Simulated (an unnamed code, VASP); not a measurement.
# AlAs in two plane-wave programs, part 2 of 2

One calculation is typed for both programs; each brings its own data sets and cutoff. How far apart do they land? The cell is taken from a series of VASP runs on this material, whose earlier steps may have relaxed, scaled or displaced it; both programs get it as it stands.

VASP 6.6.1 and the unnamed code.

So far: Set-up; VASP: zone-centre phonons, PBEsol.

### Step 3. The unnamed code: zone-centre phonons, PBEsol

Level of this step: the unnamed code beside VASP: Kohn-Sham DFT, plane waves, PBEsol (unnamed code).

The unnamed code runs on its default PAW (the set named soft_2) files.

The same cell, functional and mesh now go to the unnamed code, which takes its cutoff from its data sets.

File input.yaml:

```yaml
crystal:
  lattice:
    - [0.0, 2.8304, 2.8304]
    - [2.8304, 0.0, 2.8304]
    - [2.8304, 2.8304, 0.0]
  atoms:
    - { symbol: Al, position: [0.0, 0.0, 0.0] }
    - { symbol: As, position: [0.25, 0.25, 0.25] }
hamiltonian:
  xc: pbesol
  pseudopotentials: { kind: paw }
kpoints:
  mp_grid: { grid: [12, 12, 12] }
scf:
  occupations: { method: fixed }
phonons:
  method: dfpt
  qpoints: [[0, 0, 0]]
  dielectric: true
  rigid_motions: translations
```

Run with:

```sh
$ dft run input.yaml --threads 4 --pin off --max-ram 9216MiB --backend cpu --events-out ev --progress --plain --runs-dir out
```

Numbers of over 12 decimals in the logs are rounded to 6 here.

Output:

```text
Engine: dft, aarch64-unknown-linux-gnu
Pseudopotentials: kind: paw
Pseudopotential: Al, paw, valence charge 3, recommended cutoff 420 eV (normal), Al.paw
Pseudopotential: As, paw, valence charge 15, recommended cutoff 420 eV (normal), As.paw
Functional definition: PBEsol
  exchange = pbesol_x
  correlation = pbesol_c
Crystal: 2 atoms, lattice volume = 45.350 Å³
Basis set: ecut = 420 eV, 893 PW (Γ), exchange–correlation on 54×54×54 points (8 copies of the dense FFT grid, shifted against one another)
Bands: 13, of which v1, the nominal top of the filled ones, is band 9 counted from 1 (8 counted from 0)
Symmetry: 24 space group operations
k-points: 280 of 1728 (irreducible under 4 space group operations, time reversal used)
Non-local potential: Al, projectors of the file, l = 0: 2, l = 1: 2, l = 2: 1
Non-local potential: As, projectors of the file, l = 0: 2, l = 1: 2, l = 2: 3, l = 3: 1
PAW form: soft (Blöchl's): semilocal exchange-correlation on the pseudo side does not see the compensation charge
PAW frozen core: Al, regenerated for the run's functional, and the local potential with it (the file was generated under x = pbe(κ = 0.804, μ = 0.219515), c = pbe(β = 0.066725))
PAW frozen core: As, regenerated for the run's functional, and the local potential with it (the file was generated under x = pbe(κ = 0.804, μ = 0.219515), c = pbe(β = 0.066725))
PAW one-centre angular grid: Al, 110 points (default); XC on 64 Gauss nodes
PAW one-centre angular grid: As, 590 points (default); XC on 64 Gauss nodes
Initial density: superposition of atomic densities (neutral atoms: chi_scale 0, normalization atom), corrected by the library's trained network
Initial wavefunctions: pseudopotential atomic-orbital guess
Functional: x = pbesol(κ = 0.804, μ = 0.123457), c = pbesol(β = 0.046)
SCF iter   1: F=—  HF=-5338.445161 eV  |F-HF|=—  |Δ(HF+E_count)|=         —  Δρ=2.76e-3  dr2=6.10e-3  ethr=1.77e-3  ⟨swp⟩=4.9  Hψ=18865  notcnv=0  defer=527
preconditioner: auto → none  [insulator: Δε(μ)=1.292 eV  Ē_g=9.855 eV  n_scr=14 (ndim 8)  ℏωp=15.6 eV  f_vac=0.006  ε∞_Penn≈3.5]
SCF iter   2: F=—  HF=-5338.443284 eV  |F-HF|=—  |Δ(HF+E_count)|=   1.88e-3  Δρ=1.12e-3  dr2=5.72e-4  ethr=3.39e-5  ⟨swp⟩=2.8  Hψ=7538  notcnv=0  defer=548
SCF iter   3: F=—  HF=-5338.443281 eV  |F-HF|=—  |Δ(HF+E_count)|=   2.97e-6  Δρ=3.60e-4  dr2=5.54e-5  ethr=3.18e-6  ⟨swp⟩=3.0  Hψ=5247  notcnv=0  defer=548
SCF iter   4: F=—  HF=-5338.443289 eV  |F-HF|=—  |Δ(HF+E_count)|=   8.50e-6  Δρ=8.20e-5  dr2=1.69e-6  ethr=3.08e-7  ⟨swp⟩=2.5  Hψ=5487  notcnv=0  defer=2
SCF iter   5: F=—  HF=-5338.443290 eV  |F-HF|=—  |Δ(HF+E_count)|=   7.28e-7  Δρ=1.06e-5  dr2=2.75e-8  ethr=9.36e-9  ⟨swp⟩=2.0  Hψ=6053  notcnv=0
SCF iter   6: F=—  HF=-5338.443290 eV  |F-HF|=—  |Δ(HF+E_count)|=   8.90e-8  Δρ=3.13e-6  dr2=2.91e-9  ethr=1.53e-10  ⟨swp⟩=2.0  Hψ=6160  notcnv=0
SCF iter   7: F=—  HF=-5338.443290 eV  |F-HF|=—  |Δ(HF+E_count)|=   1.12e-9  Δρ=7.12e-7  dr2=2.26e-10  ethr=1.62e-11  ⟨swp⟩=2.0  Hψ=6160  notcnv=0
SCF iter   8: F=-5338.443290 eV  HF=-5338.443290 eV  |F-HF|=6.73e-11  |Δ(HF+E_count)|=  3.51e-10  Δρ=2.25e-7  dr2=1.59e-11  ethr=1.00e-12  ⟨swp⟩=7.2  Hψ=20652  notcnv=0
SCF 1 converged in 8 iterations: F = -5338.443290 eV  dr2 = 1.59e-11
  greatest PAW one-centre occupation: 0.999 electrons in one spin orbital (limit 2), on the As atom at site 1 (counted from 0), in its partial waves of l = 2
NSCF: frozen V_eff on 1 k-points
DFPT response loops at Γ: preconditioner auto → none (the input reference at scf.mixing.eps_inf says where Resta's filter doesn't serve); β = 0.50; Broyden in place of MSR1
── the response to a field inside a basis, on 12×12×12 k-points: an SCF that follows is theirs, and a resumed run solves both again ──
Bands: 10, of which v1, the nominal top of the filled ones, is band 9 counted from 1 (8 counted from 0)
k-points: 182 of 1728 (irreducible under 6 space group operations, time reversal used)
Initial density: handed on by an earlier stage of this run
Initial wavefunctions: pseudopotential atomic-orbital guess (no wavefunctions were taken with the density)
Eigensolver: Dense (182 Hₖ)
SCF iter   1: F=—  HF=-5338.441416 eV  |F-HF|=—  |Δ(HF+E_count)|=         —  Δρ=6.17e-5  dr2=6.39e-7  ethr=1.00e-1
preconditioner: auto → none  [insulator: Δε(μ)=1.426 eV  Ē_g=7.656 eV  n_scr=14 (ndim 8)  ℏωp=15.6 eV  f_vac=0.001  ε∞_Penn≈5.2]
SCF iter   2: F=—  HF=-5338.441415 eV  |F-HF|=—  |Δ(HF+E_count)|=   2.79e-7  Δρ=3.73e-5  dr2=2.98e-7  ethr=3.55e-9
SCF iter   3: F=-5338.441415 eV  HF=-5338.441416 eV  |F-HF|=7.85e-9  |Δ(HF+E_count)|=   1.45e-7  Δρ=1.18e-5  dr2=3.66e-8  ethr=1.66e-9
SCF 1 converged in 3 iterations: F = -5338.441415 eV  dr2 = 3.66e-8
DFPT response loops at Γ: mixed as the last ones told, above
WARN: field response: ε∞ stands inside a basis, on 12×12×12 points; the force constants stand on the 12×12×12 k-mesh, whose period is 13.70 times the interband length at k = (0.0000, 0.0000, 0.0000), direct gap 1.963 eV, under 14: take them and everything formed from them as unconverged, and compare with a denser kpoints.mp_grid
SCF converged after 8 iterations
Free energy (F): -5338.443290 eV
Harris-Foulkes:  -5338.443290 eV  (|F-HF|=6.73e-11)
Internal energy: -5338.443290 eV  (E = F + TS)
E sigma→0 (E₀):  -5338.443290 eV
Fermi energy:    6.271745 eV
--- Per-component energies (eV) ---
  E_band       = -268.545270
  E_kinetic    = 126.738046
  E_local      = -2115.954139  (includes V_loc(G=0)·N_el)
  E_nonlocal   = -657.626552
  E_hartree    = 1130.031730
  E_xc         = -118.031055
  E_vxc        = -108.398243  (∫ρ·V_xc dr)
  E_paw        = -2248.250834  (= ΣΔE_a)
  E_vpaw       = 226.632397  (= ΣTr[D̂ρ^β])
  E_aug_tail   = 0.000005  (compensation charges beyond the density's cutoff)
  E_ewald      = -1456.336059
  E_core_change = 0.985568  (= ΣΔE_core)
  E_smearing   = -0.000000  (= −TS)
  E_closure    = -0.000000  (closes the sum)
  Σ components = -5338.443290   (vs F -5338.443290, Δ=0.00e0)
--- Band table (eV; the first three rows and the last of 280) ---
  k-point 0: bands = [... 5 lower, -5.6159, 6.2717, 6.2717, 6.2717, 8.2343, 10.5468, 10.5468, 10.5468]
  k-point 1: bands = [... 5 lower, -5.5472, 5.4775, 6.1954, 6.1954, 8.7749, 10.6531, 10.6843, 10.6843]
  k-point 2: bands = [... 5 lower, -5.3475, 4.1577, 6.0092, 6.0092, 9.0360, 10.9815, 10.9815, 11.4132]
  k-point 279: bands = [... 5 lower, -3.6156, 1.1936, 3.0659, 3.4237, 10.5083, 11.8956, 11.9242, 12.2566]
--- Phonons (Γ-DFPT): 2 representative perturbations + reference, on 280 of 1728 k-points (Σ response iterations 7) ---
  k mesh reduced under 4 symmetry operations, with k and −k counted as one. Each operation leaves every solved perturbation unchanged. A smaller set is not considered because the run solves the response to a homogeneous field
  ASR residual: 2.200e-4 → 0.000e0 eV/Å²; symmetrization residual: 4.549e-6 eV/Å²
  ASR residual per site (eV/Å²): 1.84e-5 2.20e-4
  Γ frequencies (cm⁻¹): 0.00 0.00 0.00 355.99 355.99 355.99
  ε∞ (high-frequency dielectric tensor):
        9.473526    -0.000000    -0.000000
       -0.000000     9.473526     0.000000
       -0.000000     0.000000     9.473526
  ε⁰ (static dielectric tensor: ions relaxed, cell fixed):
       11.469907    -0.000000    -0.000000
       -0.000000    11.469907     0.000000
       -0.000000     0.000000    11.469907
  ε⁰ − ε∞ (ionic part):
        1.996381    -0.000000    -0.000000
       -0.000000     1.996381    -0.000000
       -0.000000    -0.000000     1.996381
  softest optical mode at Γ: 355.99 cm⁻¹; the repairs (sum rule, projections) moved no ω² at Γ by more than (1.04 cm⁻¹)²
  Born effective charges Z* (e; rows j = field, columns β = displacement):
    site 0:
         2.15069   -0.00000   -0.00000
         0.00000    2.15069   -0.00000
         0.00000    0.00000    2.15069
    site 1:
        -2.15069    0.00000    0.00000
        -0.00000   -2.15069    0.00000
        -0.00000   -0.00000   -2.15069
  Z* charge neutrality: 2.460e-5 e pre-enforcement
  solved inside a basis spanned on kpoints, on 12×12×12 k-points, its susceptibility summed on 16×16×16: ε∞ is read to err by 2.7e-2, Z* by 1.6e-2 e (field_mesh: kpoints solves on kpoints); Z* is corrected for what the basis lacks
  optical modes at Γ without the LO–TO term, one row a degenerate level:
      ω (cm⁻¹)  modes    IR ((D/Å)²/amu)
        355.99      3            16.1381
  optical modes at Γ + LO–TO along q̂ = [1.0000, 0.0000, 0.0000]:
      ω (cm⁻¹)  modes    IR ((D/Å)²/amu)
        355.99      2            10.7588
        391.71      1             5.3794
  optical modes at Γ + LO–TO along q̂ = [0.0000, 1.0000, 0.0000]:
      ω (cm⁻¹)  modes    IR ((D/Å)²/amu)
        355.99      2            10.7588
        391.71      1             5.3794
  optical modes at Γ + LO–TO along q̂ = [0.0000, 0.0000, 1.0000]:
      ω (cm⁻¹)  modes    IR ((D/Å)²/amu)
        355.99      2            10.7588
        391.71      1             5.3794
--- Phonons (arbitrary-q DFPT): 1 explicit q-point ---
  q = [0, 0, 0] (of the zone-centre solve; hermiticity 9.84e-7, symmetrization 1.31e-13): -0.00 -0.00 0.00 355.99 355.99 355.99
  sum rule: each row above includes the acoustic sum rule's correction from the zone centre's row sums; it moved no ω² by more than (0.89 cm⁻¹)²
```

Wall time 37 s (4 threads of Arm Neoverse V1, shared host); peak memory 0.85 GiB; 2.3 min of CPU time.

In the SCF lines HF is the Harris–Foulkes energy and dr2 the Hartree energy of the density residual, in eV; the loop may stop once dr2 is under the threshold and the program's other checks hold. Hψ counts applications of the Hamiltonian.

### Step 4. Side by side

Known differences besides the potentials themselves: the data sets hold 18 valence electrons in the unnamed code (default PAW (the set named soft_2) files) and 8 in VASP; the cutoff is 420 eV in the unnamed code and 400 eV in VASP; the unnamed code makes its cores anew for this functional, VASP keeps those of its PBE data sets; VASP leaves aspherical gradient terms in its spheres out (LASPH is not set), the unnamed code keeps them. Total energies have different zeros and are not compared.

Compared:

| quantity | unnamed code | VASP | difference |
| --- | --- | --- | --- |
| ε∞ xx | 9.47 | 9.52 | -0.52 % |
| ε∞ yy | 9.47 | 9.52 | -0.52 % |
| ε∞ zz | 9.47 | 9.52 | -0.52 % |
| Born charge of Al1 (mean of the diagonal) (e) | 2.15 | 2.14 | +0.01 |
| Born charge of As2 (mean of the diagonal) (e) | -2.15 | -2.14 | -0.01 |
| optical mode 1 to 3 (cm⁻¹) | 356.0 | 357.9 | -0.54 % |

Modes are paired by rising frequency and degeneracy, not by their patterns, so a pair may still set unlike modes beside each other.

### Step 5. What came out

* r.m.s. difference of the optical zone-centre modes, each program's sorted by frequency (zone-centre phonons, PBEsol): 1.9 cm⁻¹
* difference in optical mode 1 to 3 (zone-centre phonons, PBEsol): -0.5 %

What this shows: The r.m.s. difference of the optical zone-centre modes, each program's sorted by frequency is 1.9 cm⁻¹ (zone-centre phonons, PBEsol). Among the rows given in per cent, the largest difference of the zone-centre phonons, PBEsol pair is in optical mode 1 to 3, -0.5 %. Such differences can come from data sets, numerical settings and the points named under the comparisons, not from the functional's error against experiment.

[Lines on the potential files, build, host, timing and source positions are cut from VASP's logs without a mark.]

[Logs are printed without paths, hosts, clocks, repeated set-up lines and the standing remarks that a program may print on its own settings, such as how far it seeks lower states.]

[Hosts, paths, dates, database ids (printed as entryN), source tags and the programs' standing remarks are cut or masked in the printed files.]
